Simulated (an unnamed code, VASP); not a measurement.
**MoSe2 in two plane-wave programs**

Aim: how closely do two programs agree when they are given the same cell, functional and k mesh? The structure shown comes from an earlier run, which isn't shown and may have moved the atoms alone.

Calculated with the unnamed code; plane waves, with VASP 6.6.1 beside it; PBEsol.

## 1. Starting point

The structure is hexagonal, space group P6_3/mmc (No. 194). Conventional cell: a = 3.269 Å, b = 3.269 Å, c = 13.124 Å, α = 90.00°, β = 90.00°, γ = 120.00°. Mo has 6 Se at 2.52 Å nearest. Se has 3 Mo at 2.52 Å nearest. Farther neighbours and most contacts between anions are not listed.

## 2. The unnamed code: elastic constants, PBEsol

The unnamed code runs on its default PAW (the set named soft_2) files.

Elastic constants are differences of stresses under small strains, so they test the stress and the mesh.

File input.yaml:

```yaml
crystal:
  lattice:
    - [3.2692864356, 0.0, 0.0]
    - [-1.6346432178, 2.8312851055, 0.0]
    - [0.0, 0.0, 13.1239454195]
  atoms:
    - { symbol: Mo, position: [0.3333333333, 0.6666666667, 0.25] }
    - { symbol: Mo, position: [0.6666666667, 0.3333333333, 0.75] }
    - { symbol: Se, position: [0.3333333333, 0.6666666667, 0.6231825469] }
    - { symbol: Se, position: [0.6666666667, 0.3333333333, 0.1231825469] }
    - { symbol: Se, position: [0.3333333333, 0.6666666667, 0.8768174531] }
    - { symbol: Se, position: [0.6666666667, 0.3333333333, 0.3768174531] }
kpoints:
  mp_grid: { grid: [9, 9, 2] }
hamiltonian:
  xc: pbesol
scf:
  occupations: { method: gaussian, width: 0.02 }
output:
  forces: true
  stress: true
  eigenvalues: true
elastic:
  mode: relaxed_ion
  stencil: two_point
```

On the command line:

```console
$ dft run input.yaml --threads 8 --pin off --max-ram 16384MiB --backend cpu --events-out ev --progress --plain --runs-dir out
```

Numbers of over 12 decimals in the logs are rounded to 6 here.

What it wrote:

```text
Engine: dft, aarch64-unknown-linux-gnu
Pseudopotentials: kind: paw
Pseudopotential: Mo, paw, valence charge 14, recommended cutoff 420 eV (normal), Mo.paw
Pseudopotential: Se, paw, valence charge 16, recommended cutoff 420 eV (normal), Se.paw
Functional definition: PBEsol
  exchange = pbesol_x
  correlation = pbesol_c
Crystal: 6 atoms, lattice volume = 121.479 Å³
Basis set: ecut = 420 eV, 2419 PW (Γ), exchange–correlation on 48×48×180 points (8 copies of the dense FFT grid, shifted against one another)
Bands: 56, of which v1, the nominal top of the filled ones, is band 46 counted from 1 (45 counted from 0)
Symmetry: 24 space group operations
Space group: P63/mmc (ITA 194), of the structure as read, at distance tolerance 5.0e-5 Å
k-points: 24 of 162
Non-local potential: Mo, projectors of the file, l = 0: 3, l = 1: 2, l = 2: 2, l = 3: 1
Non-local potential: Se, projectors of the file, l = 0: 2, l = 1: 2, l = 2: 3, l = 3: 1
PAW form: soft (Blöchl's): semilocal exchange-correlation on the pseudo side does not see the compensation charge
PAW frozen core: Mo, regenerated for the run's functional, and the local potential with it (the file was generated under x = pbe(κ = 0.804, μ = 0.219515), c = pbe(β = 0.066725))
PAW frozen core: Se, regenerated for the run's functional, and the local potential with it (the file was generated under x = pbe(κ = 0.804, μ = 0.219515), c = pbe(β = 0.066725))
PAW one-centre angular grid: Mo, 590 points (default); XC on 64 Gauss nodes
PAW one-centre angular grid: Se, 590 points (default); XC on 64 Gauss nodes
Initial density: superposition of atomic densities (neutral atoms: chi_scale 0, normalization atom), corrected by the library's trained network
Initial wavefunctions: pseudopotential atomic-orbital guess
Functional: x = pbesol(κ = 0.804, μ = 0.123457), c = pbesol(β = 0.046)
SCF iter   1: F=—  HF=-31496.073799 eV  |F-HF|=—  |Δ(HF+E_count)|=         —  Δρ=5.60e-3  dr2=1.86e-2  ethr=1.77e-3  ⟨swp⟩=6.5  Hψ=4733  notcnv=0  defer=2
preconditioner: auto → Resta (q_TF=auto, 2.605 Å⁻¹)  ε∞=6.4  [insulator: Δε(μ)=0.988 eV  Ē_g=8.676 eV  σ=0.020 eV  W_gap=1.00  n_scr=40 (ndim 8)  ℏωp=20.2 eV  f_vac=0.054  D(μ)=0.00/eV (n_scr^D=0)  ε∞_Penn≈6.4]
SCF iter   2: F=—  HF=-31496.077187 eV  |F-HF|=—  |Δ(HF+E_count)|=   3.39e-3  Δρ=2.98e-3  dr2=4.84e-3  ethr=2.02e-5  ⟨swp⟩=2.0  Hψ=2246  notcnv=0  defer=50
SCF iter   3: F=—  HF=-31496.078737 eV  |F-HF|=—  |Δ(HF+E_count)|=   1.55e-3  Δρ=1.53e-3  dr2=1.16e-3  ethr=5.26e-6  ⟨swp⟩=2.0  Hψ=1697  notcnv=0  defer=50
SCF iter   4: F=—  HF=-31496.079335 eV  |F-HF|=—  |Δ(HF+E_count)|=   5.98e-4  Δρ=2.52e-4  dr2=7.90e-5  ethr=1.26e-6  ⟨swp⟩=2.8  Hψ=2317  notcnv=0  defer=50
SCF iter   5: F=—  HF=-31496.079304 eV  |F-HF|=—  |Δ(HF+E_count)|=   3.13e-5  Δρ=8.18e-5  dr2=1.31e-5  ethr=8.59e-8  ⟨swp⟩=2.0  Hψ=2350  notcnv=0  defer=50
SCF iter   6: F=—  HF=-31496.079309 eV  |F-HF|=—  |Δ(HF+E_count)|=   4.75e-6  Δρ=1.78e-5  dr2=5.86e-7  ethr=1.42e-8  ⟨swp⟩=2.0  Hψ=1638  notcnv=0  defer=50
SCF iter   7: F=—  HF=-31496.079304 eV  |F-HF|=—  |Δ(HF+E_count)|=   4.94e-6  Δρ=3.90e-6  dr2=3.76e-8  ethr=6.37e-10  ⟨swp⟩=2.0  Hψ=1773  notcnv=0  defer=50
SCF iter   8: F=—  HF=-31496.079304 eV  |F-HF|=—  |Δ(HF+E_count)|=   3.33e-8  Δρ=1.23e-6  dr2=2.87e-9  ethr=4.09e-11  ⟨swp⟩=2.1  Hψ=2242  notcnv=0  defer=50
SCF iter   9: F=—  HF=-31496.079304 eV  |F-HF|=—  |Δ(HF+E_count)|=   2.11e-9  Δρ=2.77e-7  dr2=9.38e-11  ethr=3.12e-12  ⟨swp⟩=2.0  Hψ=1707  notcnv=0  defer=50
SCF iter  10: F=—  HF=-31496.079304 eV  |F-HF|=—  |Δ(HF+E_count)|=  6.91e-11  Δρ=6.76e-8  dr2=4.22e-12  ethr=1.02e-13 (applied; sched 1.00e-12)  ⟨swp⟩=2.2  Hψ=2133  notcnv=0  defer=50
[...]
SCF 1 converged in 12 iterations: F = -31496.079304 eV  dr2 = 1.78e-14
  greatest PAW one-centre occupation: 1.000 electrons in one spin orbital (limit 2), on the Se atom at site 5 (counted from 0), in its partial waves of l = 2
relax step   1: F+E_penalty+E_count = -31496.07930376 eV  Δ(F+E_penalty+E_count) = +0.000e0 eV  max|allowed force component| = 4.424e-4 eV/Å  Δτ_max = 0.0000 Å  (12 SCF iters, accepted)
Initial density: handed on by an earlier stage of this run
Initial wavefunctions: pseudopotential atomic-orbital guess (no wavefunctions were taken with the density)
[...]
SCF iter   9: F=—  HF=-31496.079287 eV  |F-HF|=—  |Δ(HF+E_count)|=    0.00e0  Δρ=1.24e-8  dr2=4.94e-13  ethr=9.54e-15 (applied; sched 1.00e-12)  ⟨swp⟩=2.0  Hψ=3288  notcnv=0  defer=102
SCF iter  10: F=-31496.079287 eV  HF=-31496.079287 eV  |F-HF|=1.09e-11  |Δ(HF+E_count)|=    0.00e0  Δρ=1.92e-9  dr2=1.02e-14  ethr=1.00e-12  ⟨swp⟩=4.0  Hψ=9791  notcnv=0
SCF 31 converged in 10 iterations: F = -31496.079287 eV  dr2 = 1.02e-14
relax step   4: F+E_penalty+E_count = -31496.07928714 eV  Δ(F+E_penalty+E_count) = -2.471e-8 eV  max|allowed force component| = 4.674e-5 eV/Å  Δτ_max = 0.0002 Å  (10 SCF iters, accepted)
iter 1 solved again at ethr=1.00e-12 eV; its pass at ethr=3.10e-3 eV (dr2=1.77e-11 eV) is discarded
SCF iter   1: F=—  HF=-31496.079318 eV  |F-HF|=—  |Δ(HF+E_count)|=         —  Δρ=1.97e-7  dr2=1.88e-11  ethr=1.00e-12  ⟨swp⟩=2.3  Hψ=9702  notcnv=0
SCF iter   2: F=—  HF=-31496.079287 eV  |F-HF|=—  |Δ(HF+E_count)|=   3.13e-5  Δρ=1.11e-7  dr2=1.50e-11  ethr=2.04e-14 (applied; sched 1.00e-12)  ⟨swp⟩=3.1  Hψ=6435  notcnv=0
SCF iter   3: F=—  HF=-31496.079287 eV  |F-HF|=—  |Δ(HF+E_count)|=  3.64e-12  Δρ=6.43e-8  dr2=2.15e-12  ethr=1.63e-14 (applied; sched 1.00e-12)  ⟨swp⟩=1.0  Hψ=2802  notcnv=0
SCF iter   4: F=—  HF=-31496.079287 eV  |F-HF|=—  |Δ(HF+E_count)|=  7.28e-12  Δρ=4.64e-8  dr2=1.01e-12  ethr=2.34e-15 (applied; sched 1.00e-12)  ⟨swp⟩=1.0  Hψ=2800  notcnv=0
SCF iter   5: F=—  HF=-31496.079287 eV  |F-HF|=—  |Δ(HF+E_count)|=  7.28e-12  Δρ=2.18e-8  dr2=2.15e-13  ethr=1.09e-15 (applied; sched 1.00e-12)  ⟨swp⟩=1.0  Hψ=2800  notcnv=0
SCF iter   6: F=—  HF=-31496.079287 eV  |F-HF|=—  |Δ(HF+E_count)|=  3.64e-12  Δρ=2.03e-8  dr2=1.97e-13  ethr=1.00e-12  ⟨swp⟩=3.0  Hψ=7529  notcnv=0
SCF iter   7: F=-31496.079287 eV  HF=-31496.079287 eV  |F-HF|=7.28e-12  |Δ(HF+E_count)|=    0.00e0  Δρ=1.39e-8  dr2=9.55e-14  ethr=1.00e-12  ⟨swp⟩=2.0  Hψ=7461  notcnv=0
SCF 32 converged in 7 iterations: F = -31496.079287 eV  dr2 = 9.55e-14
SCF converged after 10 iterations
Free energy (F): -31496.079304 eV
Harris-Foulkes:  -31496.079304 eV  (|F-HF|=1.09e-11)
Internal energy: -31496.079304 eV  (E = F + TS)
E sigma→0 (E₀):  -31496.079304 eV
Fermi energy:    12.650483 eV
--- Per-component energies (eV) ---
  E_band       = -1646.891362
  E_kinetic    = 1360.545517
  E_local      = -12069.670013  (includes V_loc(G=0)·N_el)
  E_nonlocal   = -2079.595447
  E_hartree    = 5707.411496
  E_xc         = -780.673953
  E_vxc        = -852.669024  (∫ρ·V_xc dr)
  E_paw        = -13759.767916  (= ΣΔE_a)
  E_vpaw       = 579.676945  (= ΣTr[D̂ρ^β])
  E_aug_tail   = -0.002334  (compensation charges beyond the density's cutoff)
  E_ewald      = -9878.779053
  E_core_change = 4.452400  (= ΣΔE_core)
  E_smearing   = -0.000000  (= −TS)
  E_closure    = -0.000000  (closes the sum)
  Σ components = -31496.079304   (vs F -31496.079304, Δ=0.00e0)
--- Forces (eV/Å), atoms counted from 1 ---
  atom   1  Mo     0.00000000     0.00000000    -0.00000000
  atom   2  Mo     0.00000000     0.00000000     0.00000000
  atom   3  Se    -0.00000000    -0.00000000     0.00000000
  atom   4  Se     0.00000000     0.00000000     0.00000000
  atom   5  Se    -0.00000000    -0.00000000    -0.00000000
  atom   6  Se     0.00000000     0.00000000    -0.00000000
  max |Σ_I F_I| component: 3.47e-18 eV/Å
--- Stress (GPa, compression-positive) ---
        0.000912       0.000000      -0.000000
        0.000000       0.000912       0.000000
       -0.000000       0.000000       0.008495
  P = ⅓ Tr σ = 0.0034 GPa (0.034 kbar)
--- Band table (eV; the first three rows and the last of 24) ---
  k-point 0: bands = [... 42 lower, 10.7472, 11.0698, 11.2600, 12.1547, 14.7927, 14.7927, 14.8487, 14.8487, ... 6 higher]
  k-point 1: bands = [... 42 lower, 10.7288, 10.7288, 11.9523, 11.9523, 14.8100, 14.8100, 14.8100, 14.8100, ... 6 higher]
  k-point 2: bands = [... 42 lower, 10.7151, 11.1075, 11.5325, 11.8988, 14.3463, 14.3949, 14.4919, 14.5998, ... 6 higher]
  k-point 23: bands = [... 42 lower, 9.6449, 9.6449, 11.8250, 11.8250, 13.4300, 13.4300, 14.3419, 14.3419, ... 6 higher]
--- Elastic constants: 3 strain directions × 2 members + reference (group order 24) ---
  dense FFT box of the reference and of every strained cell: 24×24×90
  strains applied: 11, 33, 23; error gains: componentwise 1.00 (the most a stress slope's error grows in a printed constant), spectral 1.41 (1 for all six strains in a standard setting)
  reference relaxed by the batch: 3 steps; max|allowed force component| 4.42e-4 eV/Å at the deck's positions, 8.50e-9 at the last accepted step, 3.43e-9 by the solve of record
  largest displacement 2.6e-5 Å; the constants are those of the deck's cell at these positions:
  atoms:
    - { symbol: Mo, position: [0.333333, 0.666667, 0.25] }
    - { symbol: Mo, position: [0.666667, 0.333333, 0.75] }
    - { symbol: Se, position: [0.333333, 0.666667, 0.623181] }
    - { symbol: Se, position: [0.666667, 0.333333, 0.123181] }
    - { symbol: Se, position: [0.333333, 0.666667, 0.876819] }
    - { symbol: Se, position: [0.666667, 0.333333, 0.376819] }
  C = ∂σ_k/∂η_j (tension-positive GPa; Voigt order 11 22 33 23 13 12):
       181.965     40.295      6.908      0.000      0.000      0.000
        40.295    181.965      6.908     -0.000      0.000      0.000
         6.926      6.926     27.967     -0.000      0.000      0.000
         0.000     -0.000     -0.000     13.369      0.000      0.000
        -0.000      0.000     -0.000     -0.000     13.369      0.000
        -0.000      0.000     -0.000      0.000     -0.000     70.835
  reference stress σ⁰ (GPa):     -0.001     -0.001     -0.008     -0.000      0.000     -0.000
  C* (energy form; C + prestress term) asymmetry max|C*_kj − C*_jk| = 1.047e-2 GPa — a small one proves nothing (zero by symmetry where the batch's group is 432, −43m or m−3m); a large one is finite-difference/SCF noise where every solve meets its electron count
  moduli (Voigt/Reuss/Hill, GPa): K = 55.57/24.43/40.00   G = 42.03/21.52/31.78   E = 75.37   ν = 0.186
  mechanically stable: yes (min eigenvalue of sym C = 13.37 GPa)
  strain η (Voigt 11):  stress-route row diagonal C_11 = 181.96 GPa, energy-path curvature d²(F+E_count+ΔE)/dδ²/Ω₀ = 181.64 GPa
         δ    σ_11 (GPa)             F (eV)   n_scf  n_hpsi   n_pw
    -2.000e-3      -0.3679      -31496.0790268       5   32759   2419   relax 4 steps, max|allowed force component| 1.28e-5 eV/Å
     2.000e-3       0.3599      -31496.0790328       6   32900   2424   relax 4 steps, max|allowed force component| 1.57e-7 eV/Å
  strain η (Voigt 33):  stress-route row diagonal C_33 = 27.97 GPa, energy-path curvature d²(F+E_count+ΔE)/dδ²/Ω₀ = 28.38 GPa
         δ    σ_33 (GPa)             F (eV)   n_scf  n_hpsi   n_pw
    -2.000e-3      -0.0660      -31496.0792496       7   19414   2419   relax 3 steps, max|allowed force component| 1.26e-6 eV/Å
     2.000e-3       0.0458      -31496.0792729       6   15705   2419   relax 3 steps, max|allowed force component| 1.52e-6 eV/Å
  strain η (Voigt 23):  stress-route row diagonal C_44 = 13.37 GPa, energy-path curvature d²(F+E_count+ΔE)/dδ²/Ω₀ = 13.08 GPa
         δ    σ_23 (GPa)             F (eV)   n_scf  n_hpsi   n_pw
    -2.000e-3      -0.0267      -31496.0792871       5   33224   2419   relax 4 steps, max|allowed force component| 1.09e-5 eV/Å
     2.000e-3       0.0267      -31496.0792871       7   40529   2419   relax 4 steps, max|allowed force component| 4.67e-5 eV/Å
```

Run time: 55 s. Hardware: 8 threads of Arm Neoverse V2, shared host; peak memory 0.81 GiB.

In the SCF lines HF is the Harris–Foulkes energy and dr2 the Hartree energy of the density residual, in eV; the loop may stop once dr2 is under the threshold and the program's other checks hold. Hψ counts applications of the Hamiltonian.

[end of part 1 of 2]

[Lines on the potential files, build, host, timing and source positions are cut from VASP's logs without a mark.]

[Logs are printed without paths, hosts, clocks, repeated set-up lines and the standing remarks that a program may print on its own settings, such as how far it seeks lower states.]

[Hosts, paths, dates, database ids (printed as entryN), source tags and the programs' standing remarks are cut or masked in the printed files.]

[VASP runs that did not converge can be left out without a line of their own.]
